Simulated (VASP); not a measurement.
Set up this calculation in VASP 6.6.1, as the native input.

```yaml
Task: relaxation of cell and atoms
Functional: RPBE
Dispersion: D3(BJ)
Potentials_or_basis: VASP PAW PBE potentials, release 54 (Ba_sv, Se, Cu, O)
Cutoff: 600 eV
k_mesh: 5 × 5 × 3
Occupations: fermi-dirac, width 0.02 eV
Spin: no spin polarisation
Monkhorst-Pack_mesh: yes
Further_INCAR_settings: ALGO = Normal; EDIFF = 1e-06; IBRION = 2; EDIFFG = -0.01; NSW = 40; ISIF = 3
```

The structure of BaCuSeO lies in POSCAR:

```
BaCuSeO
1.0
    4.3096570000      0.0000000000      0.0000000000
    0.0000000000      4.3096570000      0.0000000000
    0.0000000000      0.0000000000      9.7815630000
Ba Se Cu O
2 2 2 2
Cartesian
    2.1361030403      0.0427474878      3.5148677222
   -0.0568745434      2.1892195629      6.2219152824
    0.0233109347      2.1235274612      1.2834388812
    2.1123913075     -0.0040381486      8.4479251375
    0.0355158833     -0.0225481254      0.1474081544
    2.1903271447      2.1734419086     -0.0385491398
   -0.0974758220      0.0344901850      4.8758254902
    2.1570350444      2.2237226768      4.8861450391
```

The cell comes from a database or a generator and needn't be the stable form of this composition.

The cell isn't the ideal one: atoms moved at random, drawn with an rms of 0.1 Å.

These files were run (other wordings do the same):

INCAR

```
PREC = Accurate
ENCUT = 600
EDIFF = 1E-6
ISMEAR = -1
SIGMA = 0.02
LREAL = F
LASPH = T
NELM = 80
ALGO = Normal
ISIF = 3
LWAVE = F
LCHARG = F
GGA = RP
IVDW = 12
IBRION = 2
NSW = 40
EDIFFG = -0.01
```

KPOINTS

```
regular mesh
0
Monkhorst-Pack
  5 5 3
```

Potentials or basis: VASP PAW PBE potentials, release 54 (Ba_sv, Se, Cu, O).

Launch:

```console
$ cat potpaw_PBE.54/Ba_sv/POTCAR potpaw_PBE.54/Se/POTCAR potpaw_PBE.54/Cu/POTCAR potpaw_PBE.54/O/POTCAR > POTCAR
$ mpirun -np 1 vasp_std > vasp.out
```

Results of the run:

```
Relaxed volume                         : 15.61 Å³/atom
Relaxed cell                           : a = 4.234 Å, b = 4.230 Å, c = 6.973 Å, α = 89.99°, β = 90.01°, γ = 90.00°
Space group after relaxing (to 0.05 Å) : P4/nmm (No. 129)
Energy gained by relaxing              : 451.8 meV/atom
Ionic steps                            : 29
Pressure after relaxing                : 0.0 GPa
Largest force after relaxing           : 0.009 eV/Å
Dispersion energy per atom             : -2.440 eV
```

Caveat: the volume moved by over 15 % at a fixed basis, so the end points are rough; the PAW data sets were made with another functional, which shifts forces and pressure a little; the run has no spin polarisation; pairwise dispersion overbinds metals, which lowers pressure and volume.

Run time: 2.2 h on 1 thread of Intel(R) Xeon(R) Platinum 8259CL CPU @ 2.50GHz (Skylake/Cascade Lake), with other jobs on the host, peak memory 0.59 GiB.
